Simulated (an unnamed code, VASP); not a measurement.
**MgI2 (P-3m1): VASP beside the unnamed code**

One calculation is typed for both programs; each brings its own data sets. How far apart do they land? The cell is taken from a series of runs on this material, whose earlier steps may have relaxed, scaled, displaced or heated it; both programs get it as it stands.

Method: plane waves, with VASP 6.6.1 beside it; LDA, in the unnamed code.

## 1. Starting point

It takes space group P-3m1 (No. 164, trigonal). Conventional cell: a = 4.196 Å, b = 4.196 Å, c = 7.106 Å, α = 90.00°, β = 90.00°, γ = 120.00°. Nearest to Mg lie 6 I at 2.94 Å. Nearest to I lie 3 Mg at 2.94 Å. Farther neighbours and most contacts between anions are not listed.

## 2. VASP: relaxation of cell and atoms, LDA

The relaxed volume is the usual yardstick between codes: in a stiff, nearly cubic crystal its relative difference is about their pressure difference at one cell divided by the bulk modulus.

Lines of VASP's logs that name or quote its potential files are left out.

Contents of INCAR:

```
SYSTEM = MgI2
PREC     = Accurate       ! precision mode
ENCUT    = 600            ! plane-wave cutoff, eV
EDIFF    = 1E-7           ! SCF threshold, eV
ISMEAR   = -1             ! smearing method
SIGMA    = 0.01           ! smearing width, eV
LREAL    = .FALSE.        ! projectors in reciprocal space
LASPH    = .TRUE.         ! aspherical terms in the spheres
NELM     = 80             ! most SCF steps
ALGO     = Normal         ! electronic algorithm
ISIF     = 3              ! what is computed and relaxed
LWAVE    = .FALSE.        ! write WAVECAR
LCHARG   = .FALSE.        ! write CHGCAR
GGA      = CA             ! functional
IBRION   = 2              ! ionic algorithm
NSW      = 80             ! ionic steps
EDIFFG   = -0.01          ! ionic threshold
```

Contents of POSCAR:

```
MgI2
1.0
    4.1956845000      0.0000000000      0.0000000000
   -2.0978423000      3.6335694000      0.0000000000
    0.0000000000      0.0000000000      7.1057269000
Mg I
1 2
Direct
    0.0000000000      0.0000000000      0.0000000000
    0.3333333300      0.6666666700      0.2340768500
    0.6666666700      0.3333333300      0.7659231500
```

Contents of KPOINTS:

```
Automatic mesh
0
G
  7 7 4
  0 0 0
```

Potentials, in the order of the species: Mg and I (LDA family, release 64).

Launch:

```console
$ mpirun -np 1 vasp_std > vasp.out
```

Numbers of over 12 decimals in the logs are rounded to 6 here.

What it wrote:

```text
[banner, memory and clock lines left out]
POSCAR found type information on POSCAR MgI
 POSCAR found :  2 types and       3 ions
 LDA part: xc-table for (Slater(with rela. corr.)+CA(PZ))
 , standard interpolation
 POSCAR, INCAR and KPOINTS ok, starting setup
 FFT: planning ... GRIDC
 FFT: planning ... GRID_SOFT
 FFT: planning ... GRID
 WAVECAR not read
 entering main loop
N       E                     dE             d eps       ncg     rms          rms(c)
DAV:   1     0.848875912278E+02    0.84888E+02   -0.64236E+03   672   0.117E+03
DAV:   2    -0.209928378009E+01   -0.86987E+02   -0.80099E+02  1012   0.160E+02
DAV:   3    -0.907642776528E+01   -0.69771E+01   -0.69462E+01   840   0.528E+01
DAV:   4    -0.921736106241E+01   -0.14093E+00   -0.14089E+00   904   0.913E+00
DAV:   5    -0.921976663888E+01   -0.24056E-02   -0.24055E-02   864   0.125E+00    0.391E+00
DAV:   6    -0.906968041015E+01    0.15009E+00   -0.15498E-01   720   0.210E+00    0.264E+00
DAV:   7    -0.903106199460E+01    0.38618E-01   -0.12623E-01   752   0.188E+00    0.613E-01
DAV:   8    -0.902811190703E+01    0.29501E-02   -0.10778E-02   776   0.615E-01    0.207E-01
DAV:   9    -0.902804130284E+01    0.70604E-04   -0.76055E-04   828   0.185E-01    0.925E-02
DAV:  10    -0.902803093048E+01    0.10372E-04   -0.34956E-05   820   0.460E-02    0.429E-02
DAV:  11    -0.902802975142E+01    0.11791E-05   -0.53984E-06   836   0.166E-02    0.307E-02
DAV:  12    -0.902802925155E+01    0.49987E-06   -0.89026E-07   804   0.676E-03    0.111E-02
DAV:  13    -0.902802922937E+01    0.22180E-07   -0.35048E-08   548   0.140E-03
   1 F= -.90280292E+01 E0= -.90280292E+01  d E =-.902803E+01
[... from here on, the cycles between the ionic steps are left out ...]
   2 F= -.90777985E+01 E0= -.90777985E+01  d E =-.497693E-01
   3 F= -.90778244E+01 E0= -.90778244E+01  d E =-.497952E-01
   4 F= -.90810447E+01 E0= -.90810447E+01  d E =-.322020E-02
   5 F= -.90851533E+01 E0= -.90851533E+01  d E =-.732888E-02
   6 F= -.90852277E+01 E0= -.90852277E+01  d E =-.740322E-02
   7 F= -.90880366E+01 E0= -.90880366E+01  d E =-.280890E-02
   8 F= -.90945799E+01 E0= -.90945799E+01  d E =-.935219E-02
   9 F= -.90937531E+01 E0= -.90937531E+01  d E =-.852545E-02
  10 F= -.90970343E+01 E0= -.90970343E+01  d E =-.118067E-01
  11 F= -.90971389E+01 E0= -.90971389E+01  d E =-.119112E-01
  12 F= -.90971397E+01 E0= -.90971397E+01  d E =-.119120E-01
  13 F= -.90970128E+01 E0= -.90970128E+01  d E =0.126920E-03
       N       E                     dE             d eps       ncg     rms          rms(c)
DAV:   1    -0.909762993694E+01   -0.61714E-03   -0.12484E-02   760   0.641E-01    0.108E-01
DAV:   2    -0.909726931796E+01    0.36062E-03   -0.76372E-04   692   0.184E-01    0.533E-02
DAV:   3    -0.909717254377E+01    0.96774E-04   -0.25646E-04   760   0.824E-02    0.246E-02
DAV:   4    -0.909716828298E+01    0.42608E-05   -0.64887E-06   944   0.183E-02    0.251E-02
DAV:   5    -0.909716536770E+01    0.29153E-05   -0.57122E-06   800   0.135E-02    0.267E-03
DAV:   6    -0.909716536355E+01    0.41529E-08   -0.30737E-07   752   0.398E-03
  14 F= -.90971654E+01 E0= -.90971654E+01  d E =-.256608E-04
[... lines that VASP prints between these steps are left out, but for these:]
 ZBRENT: extrapolating
 ZBRENT: can't locate minimum, use default step
 ZBRENT: increasing intervall
 ZBRENT: bracketing found
 ZBRENT: interpolating
 ZBRENT: interpolating
 ZBRENT: interpolating
 ZBRENT: accuracy reached
 reached required accuracy - stopping structural energy minimisation
```

From OUTCAR (step 2):

```text
 ion  position               nearest neighbor table
   1  0.000  0.000  0.000-   2 2.94   3 2.94   3 2.94   2 2.94   3 2.94   2 2.94
   2  0.333  0.667  0.234-   1 2.94   1 2.94   1 2.94
   3  0.667  0.333  0.766-   1 2.94   1 2.94   1 2.94

----------------------------------------------------------------------------------------

  volume of cell :     108.3290

  direct lattice vectors                    reciprocal lattice vectors
     4.195684500  0.000000000  0.000000000     0.238340133  0.137605742  0.000000000
    -2.097842300  3.633569400  0.000000000     0.000000000  0.275211477  0.000000000
     0.000000000  0.000000000  7.105726900     0.000000000  0.000000000  0.140731556

 Following reciprocal coordinates:
            Coordinates               Weight
  0.000000  0.000000  0.000000      1.000000
  0.142857 -0.000000  0.000000      6.000000
  0.285714 -0.000000  0.000000      6.000000
  0.428571  0.000000  0.000000      6.000000
  0.142857  0.142857  0.000000      6.000000
  0.285714  0.142857  0.000000     12.000000
  0.428571  0.142857  0.000000      6.000000
  0.285714  0.285714  0.000000      6.000000
  0.000000  0.000000  0.250000      2.000000
  0.142857 -0.000000  0.250000      6.000000
  0.000000  0.142857  0.250000      6.000000
  0.285714 -0.000000  0.250000      6.000000
  0.000000  0.285714  0.250000      6.000000
  0.428571  0.000000  0.250000      6.000000
  0.000000  0.428571  0.250000      6.000000
  0.142857  0.142857  0.250000     12.000000
  0.285714  0.142857  0.250000     12.000000
 -0.142857  0.428571  0.250000     12.000000
  0.428571  0.142857  0.250000     12.000000
  0.285714  0.285714  0.250000     12.000000
  0.000000  0.000000  0.500000      1.000000
  0.142857 -0.000000  0.500000      6.000000
  0.285714 -0.000000  0.500000      6.000000
  0.428571  0.000000  0.500000      6.000000
 [... further k-points ...]
[...]
5       2.3711      2.00000
      6       2.3711      2.00000
      7       2.7004      2.00000
      8       2.7004      2.00000
      9       7.0582      0.00000
     10       7.5105      0.00000
     11       9.3612      0.00000
     12       9.3612      0.00000

 k-point    10 :       0.1429   -0.0000    0.2500
  band No.  band energies     occupation
      1      -9.3984      2.00000
      2      -8.8120      2.00000
      3      -0.6222      2.00000
      4       1.3519      2.00000
      5       1.8134      2.00000
      6       2.1077      2.00000
      7       2.4256      2.00000
      8       2.6396      2.00000
      9       7.5953      0.00000
     10       8.1648      0.00000
     11       8.9818      0.00000
     12       9.5983      0.00000

 k-point    11 :       0.0000    0.1429    0.2500
  band No.  band energies     occupation
      1      -9.3988      2.00000
      2      -8.8114      2.00000
      3      -0.6395      2.00000
      4       1.5766      2.00000
      5       1.6129      2.00000
      6       2.1225      2.00000
      7       2.4176      2.00000
      8       2.6181      2.00000
      9       7.4050      0.00000
     10       8.2856      0.00000
     11       9.1523      0.00000
     12       9.8052      0.00000

 k-point    12 :       0.2857   -0.0000    0.2500
  band No.  band energies     occupation
      1      -9.1002      2.00000
      2      -8.6528      2.00000
      3      -0.4148      2.00000
      4      -0.0536      2.00000
      5       0.9603      2.00000
      6       1.6860      2.00000
      7       2.2960      2.00000
      8       2.4039      2.00000
      9       7.1451      0.00000
     10       7.7960      0.00000
     11       9.2493      0.00000
     12       9.3053      0.00000

 [... further k-points ...]

------------------------ aborting loop because EDIFF is reached ----------------------------------------

  FORCE on cell =-STRESS in cart. coord.  units (eV):
  Direction    XX          YY          ZZ          XY          YZ          ZX
  --------------------------------------------------------------------------------------
  augment   -74.63243   -74.63243   -74.81807     0.00000     0.00000    -0.00000
  -------------------------------------------------------------------------------------
  Total        0.0118997      0.0118997     -0.0080418     -0.0000000      0.0000000     -0.0000000
  in kB        0.1986614      0.1986614     -0.1342557     -0.0000000      0.0000000     -0.0000000
  external PRESSURE =       0.0876890 kB  Pullay stress =       0.0000000 kB

 VOLUME and BASIS-vectors are now :
 -----------------------------------------------------------------------------
  energy-cutoff  :      600.00
  volume of cell :       95.97
      direct lattice vectors                 reciprocal lattice vectors
     4.069934423  0.000000002 -0.000000000     0.245704205  0.141857391  0.000000000
    -2.034967258  3.524666634  0.000000000    -0.000000000  0.283714775  0.000000000
    -0.000000000 -0.000000000  6.690025242     0.000000000 -0.000000000  0.149476267

 POSITION                                       TOTAL-FORCE (eV/Angst)
 -----------------------------------------------------------------------------------
      0.00000      0.00000      0.00000         0.000000      0.000000      0.000000
     -0.00000      2.34978      1.65715         0.000000      0.000000     -0.000315
      2.03497      1.17489      5.03288        -0.000000     -0.000000      0.000315
 -----------------------------------------------------------------------------------
    total drift:                                0.000000     -0.000000     -0.000000

  FREE ENERGIE OF THE ION-ELECTRON SYSTEM (eV)
  ---------------------------------------------------
  free  energy   TOTEN  =        -9.0971653635 eV

  energy  without entropy=       -9.0971653635  energy(sigma->0) =       -9.09716536

 reached required accuracy - stopping structural energy minimisation

[... 12 further parts left out ...]
```

CONTCAR:

```
MgI2
   1.00000000000000
     4.0699344225180454    0.0000000017531559   -0.0000000000000000
    -2.0349672582421814    3.5246666341642015    0.0000000000000000
    -0.0000000000000001   -0.0000000000000001    6.6900252417830393
  Mg              I
     1     2
Direct
     0.0000000000000000    0.0000000000000000    0.0000000000000000
     0.3333333300000021    0.6666666699999979    0.2477046315166967
     0.6666666699999979    0.3333333300000021    0.7522953684833034
```

## 3. The unnamed code: relaxation of cell and atoms, LDA

The unnamed code runs on its default PAW (the set named soft_2) files.

The same cell, functional (in two slightly different forms), mesh and smearing now go to the unnamed code.

Contents of input.yaml:

```yaml
crystal:
  lattice:
    - [4.1956845, 0.0, 0.0]
    - [-2.0978423, 3.6335694, 0.0]
    - [0.0, 0.0, 7.1057269]
  atoms:
    - { symbol: Mg, position: [0.0, 0.0, 0.0] }
    - { symbol: I, position: [0.33333333, 0.66666667, 0.23407685] }
    - { symbol: I, position: [0.66666667, 0.33333333, 0.76592315] }
basis:
  ecutwfc: 420
  xc_grid: 2
hamiltonian:
  xc: lda
kpoints:
  mp_grid: { grid: [7, 7, 4] }
scf:
  occupations: { method: fermi_dirac, width: 0.01 }
  max_iter: 150
output:
  forces: true
  stress: true
relax:
  f_tol: 0.01
  max_steps: 60
  cell: {}
checkpoint:
  write: "../lda.run"
  compress: false
  write_wavefunctions: false
  write_every: 100000
```

Launch:

```console
$ dft run input.yaml --threads 1 --pin off --max-ram 2355MiB --backend cpu --events-out ev --progress --plain --runs-dir out
```

What it wrote:

```text
Engine: dft, aarch64-unknown-linux-gnu
Pseudopotentials: kind: paw
Pseudopotential: Mg, paw, valence charge 10, recommended cutoff 420 eV (normal), Mg.paw
Pseudopotential: I, paw, valence charge 17, recommended cutoff 420 eV (normal), I.paw
Functional definition: SPW92
  exchange = slater_x
  correlation = pw_c
Crystal: 3 atoms, lattice volume = 108.329 Å³
Basis set: ecut = 420 eV, 2057 PW (Γ), exchange–correlation on 60×60×96 points (8 copies of the dense FFT grid, shifted against one another)
Bands: 27, of which v1, the nominal top of the filled ones, is band 22 counted from 1 (21 counted from 0)
Symmetry: 12 space group operations
Space group: P-3m1 (ITA 164), of the structure as read, at distance tolerance 4.8e-5 Å
k-points: 28 of 196
Non-local potential: Mg, projectors of the file, l = 0: 3, l = 1: 2, l = 2: 1
Non-local potential: I, projectors of the file, l = 0: 2, l = 1: 2, l = 2: 2, l = 3: 2
PAW form: soft (Blöchl's): semilocal exchange-correlation on the pseudo side does not see the compensation charge
PAW frozen core: Mg, regenerated for the run's functional, and the local potential with it (the file was generated under x = pbe(κ = 0.804, μ = 0.219515), c = pbe(β = 0.066725))
PAW frozen core: I, regenerated for the run's functional, and the local potential with it (the file was generated under x = pbe(κ = 0.804, μ = 0.219515), c = pbe(β = 0.066725))
PAW one-centre angular grid: Mg, 110 points (default); XC on 64 Gauss nodes
PAW one-centre angular grid: I, 590 points (default); XC on 64 Gauss nodes
Initial density: superposition of atomic densities (neutral atoms: chi_scale 0, normalization atom), corrected by the library's trained network
Initial wavefunctions: pseudopotential atomic-orbital guess
Functional: x = slater, c = lda
SCF iter   1: F=—  HF=-16616.478107 eV  |F-HF|=—  |Δ(HF+E_count)|=         —  Δρ=4.63e-3  dr2=7.94e-3  ethr=1.77e-3  ⟨swp⟩=8.3  Hψ=3912  notcnv=0
preconditioner: auto → Resta (q_TF=auto, 2.348 Å⁻¹)  ε∞=3.0  [insulator: Δε(μ)=3.432 eV  Ē_g=10.014 eV  σ=0.010 eV  W_gap=1.00  n_scr=22 (ndim 8)  ℏωp=14.3 eV  f_vac=0.136  D(μ)=0.00/eV (n_scr^D=0)  ε∞_Penn≈3.0]
SCF iter   2: F=—  HF=-16616.474172 eV  |F-HF|=—  |Δ(HF+E_count)|=   3.94e-3  Δρ=2.18e-3  dr2=2.43e-3  ethr=1.81e-5  ⟨swp⟩=2.5  Hψ=1727  notcnv=0  defer=28
SCF iter   3: F=—  HF=-16616.473821 eV  |F-HF|=—  |Δ(HF+E_count)|=   3.50e-4  Δρ=4.83e-4  dr2=2.31e-4  ethr=5.53e-6  ⟨swp⟩=2.5  Hψ=1261  notcnv=0  defer=28
SCF iter   4: F=—  HF=-16616.473804 eV  |F-HF|=—  |Δ(HF+E_count)|=   1.79e-5  Δρ=1.35e-4  dr2=2.25e-5  ethr=5.26e-7  ⟨swp⟩=2.9  Hψ=1256  notcnv=0  defer=28
SCF iter   5: F=—  HF=-16616.473805 eV  |F-HF|=—  |Δ(HF+E_count)|=   1.49e-6  Δρ=2.66e-5  dr2=1.07e-6  ethr=5.10e-8  ⟨swp⟩=2.9  Hψ=1362  notcnv=0  defer=28
SCF iter   6: F=-16616.473806 eV  HF=-16616.473805 eV  |F-HF|=4.42e-8  |Δ(HF+E_count)|=   4.84e-7  Δρ=8.59e-6  dr2=9.31e-8  ethr=2.27e-10  ⟨swp⟩=3.9  Hψ=2733  notcnv=0
SCF 1 converged in 6 iterations: F = -16616.473806 eV  dr2 = 9.31e-8
  greatest PAW one-centre occupation: 1.000 electrons in one spin orbital (limit 2), on the Mg atom at site 0 (counted from 0), in its partial waves of l = 0
relax step   1: F+E_penalty+E_count = -16616.47380553 eV  Δ(F+E_penalty+E_count) = +0.000e0 eV  max|allowed force component| = 1.735e-1 eV/Å  Δτ_max = 0.0000 Å  P = -1.960 GPa  Ω = 108.329 Å³  (6 SCF iters, dr2 threshold 1.00e-7 eV, accepted)
[...]
relax step   3: F+E_penalty+E_count = -16616.53821253 eV  Δ(F+E_penalty+E_count) = -6.974e-3 eV  max|allowed force component| = 3.432e-2 eV/Å  Δτ_max = 0.0282 Å  P = +0.199 GPa  Ω = 96.569 Å³  energy of the carried Pulay correction = +1.922e-3 eV  (5 SCF iters, dr2 threshold 3.00e-7 eV, accepted)
[...]
relax step   4: F+E_penalty+E_count = -16616.53981109 eV  Δ(F+E_penalty+E_count) = -1.599e-3 eV  max|allowed force component| = 8.094e-3 eV/Å  Δτ_max = 0.0217 Å  P = +0.118 GPa  Ω = 95.830 Å³  energy of the carried Pulay correction = +2.055e-3 eV  (4 SCF iters, dr2 threshold 2.69e-7 eV, accepted)
[...]
relax step   5: F+E_penalty+E_count = -16616.53980551 eV  Δ(F+E_penalty+E_count) = +5.583e-6 eV  max|allowed force component| = 2.686e-2 eV/Å  Δτ_max = 0.0089 Å  P = +0.003 GPa  Ω = 96.505 Å³  energy of the carried Pulay correction = +1.933e-3 eV  (5 SCF iters, dr2 threshold 8.65e-8 eV, accepted)
[...]
relax step   6: F+E_penalty+E_count = -16616.54011342 eV  Δ(F+E_penalty+E_count) = -3.079e-4 eV  max|allowed force component| = 8.101e-4 eV/Å  Δτ_max = 0.0052 Å  P = +0.000 GPa  Ω = 96.297 Å³  energy of the carried Pulay correction = +1.971e-3 eV  (5 SCF iters, dr2 threshold 4.51e-8 eV, accepted)
[...]
relax step   7: F+E_penalty+E_count = -16616.53828287 eV  Δ(F+E_penalty+E_count) = +1.831e-3 eV  max|allowed force component| = 7.922e-4 eV/Å  Δτ_max = 0.0000 Å  P = -0.007 GPa  Ω = 96.297 Å³  stress off target by 9.41e-3 GPa  SCF on the basis re-selected at this cell (its energy is not comparable with the rows above)  (6 SCF iters)
basis re-selected at this cell: Δ(F+E_penalty+E_count) = +1.831e-3 eV, ΔP = -0.007 GPa vs the last step (what re-selecting the basis moved, of the pressure what is left beyond the Pulay correction that the steps carried, after the strain that the cell walked since its last selection, with what the two solves' SCF thresholds leave and, on support functions, any second-order correction that the steps lacked; it is no measure of the basis error at this ecutwfc). The dense FFT grid was sized anew with the basis: this SCF ran on 30×30×45 points, the steps before it on 30×30×48, so part of this shift can come from that change (see relax.cell in the input reference). [rest of the remark cut]
SCF converged after 6 iterations
Free energy (F): -16616.538283 eV
Harris-Foulkes:  -16616.538283 eV  (|F-HF|=3.64e-12)
Internal energy: -16616.538283 eV  (E = F + TS)
E sigma→0 (E₀):  -16616.538283 eV
Fermi energy:    7.145621 eV
--- Per-component energies (eV) ---
  E_band       = -1102.779486
  E_kinetic    = 457.481719
  E_local      = -5633.318440  (includes V_loc(G=0)·N_el)
  E_nonlocal   = -74.743244
  E_hartree    = 2656.939598
  E_xc         = -284.444107
  E_vxc        = -296.132555  (∫ρ·V_xc dr)
  E_paw        = -9592.175465  (= ΣΔE_a)
  E_vpaw       = -869.946234  (= ΣTr[D̂ρ^β])
  E_aug_tail   = 0.000092  (compensation charges beyond the density's cutoff)
  E_ewald      = -4147.991344
  E_core_change = 1.712909  (= ΣΔE_core)
  E_smearing   = -0.000000  (= −TS)
  E_closure    = 0.000000  (closes the sum)
  Σ components = -16616.538283   (vs F -16616.538283, Δ=0.00e0)
--- Forces (eV/Å), atoms counted from 1 ---
  atom   1  Mg    -0.00000000     0.00000000     0.00000000
  atom   2  I     -0.00000000    -0.00000000     0.00079221
  atom   3  I      0.00000000     0.00000000    -0.00079221
  max |Σ_I F_I| component: 4.63e-18 eV/Å
--- Stress (GPa, compression-positive) ---
       -0.009413       0.000000      -0.000000
        0.000000      -0.009413      -0.000000
       -0.000000      -0.000000      -0.000931
  P = ⅓ Tr σ = -0.0066 GPa (-0.066 kbar)
--- Relaxed structure (6 steps of the walk, 6 accepted, 1 SCFs on fresh bases) ---
  F+E_penalty+E_count = -16616.53828287 eV   max|allowed force component| = 7.922e-4 eV/Å   (the final SCF, on the basis selected at the relaxed cell)
  cell:  # Å, volume = 96.2968 Å³
    - [4.077299, 2.8052984905018045e-8, 0]
    - [-2.038649, 3.531044, 0]
    - [0, 0, 6.688618]
  atoms:
    - { symbol: Mg, position: [0, 0, 0] }
    - { symbol: I, position: [0.333333, 0.666667, 0.247632] }
    - { symbol: I, position: [0.666667, 0.333333, 0.752368] }
```

Elapsed: 26 s, on 1 thread of Arm Neoverse V1, shared host; peak memory 0.36 GiB.

## 4. Comparison

Known differences besides the potentials themselves: the two LDA forms differ slightly; the data sets hold 44 valence electrons in the unnamed code (on its default PAW (the set named soft_2) files) and 16 in VASP; the cutoff is 420 eV in the unnamed code and 600 eV in VASP; VASP's log shows a relativistic correction to its local exchange, the unnamed code's none; the unnamed code adds a Pulay correction to the stress that steers its cell, VASP none. Total energies have different zeros and are not compared.

Compared:

| quantity | unnamed code | VASP | difference |
| --- | --- | --- | --- |
| volume (Å³) | 96.30 | 95.97 | +0.34 % |
| edge a after relaxation, in the typed setting (Å) | 4.077 | 4.070 | +0.18 % |
| edge c after relaxation, in the typed setting (Å) | 6.689 | 6.690 | -0.02 % |

## 5. Results

```yaml
difference_in_volume_relaxation_of_cell_and_atoms_lda: 0.34 %
```

The difference in volume is 0.34 % (relaxation of cell and atoms, LDA), within the 1.2 % picked in this series as the mark of a large difference, as far as the stopping tolerances let one tell. The data sets hold unlike numbers of valence electrons (44 in the unnamed code and 16 in VASP), so part of the differences may come from the potentials. How closely two codes agree says nothing of how well the functional describes the real material.

[Lines on the potential files, build, host, timing and source positions are cut from VASP's logs without a mark.]

[Logs are printed without paths, hosts, clocks, repeated set-up lines and the standing remarks that a program may print on its own settings, such as how far it seeks lower states.]

[Hosts, paths, dates, database ids (printed as entryN), source tags and the programs' standing remarks are cut or masked in the printed files.]

[VASP runs that did not converge can be left out without a line of their own.]
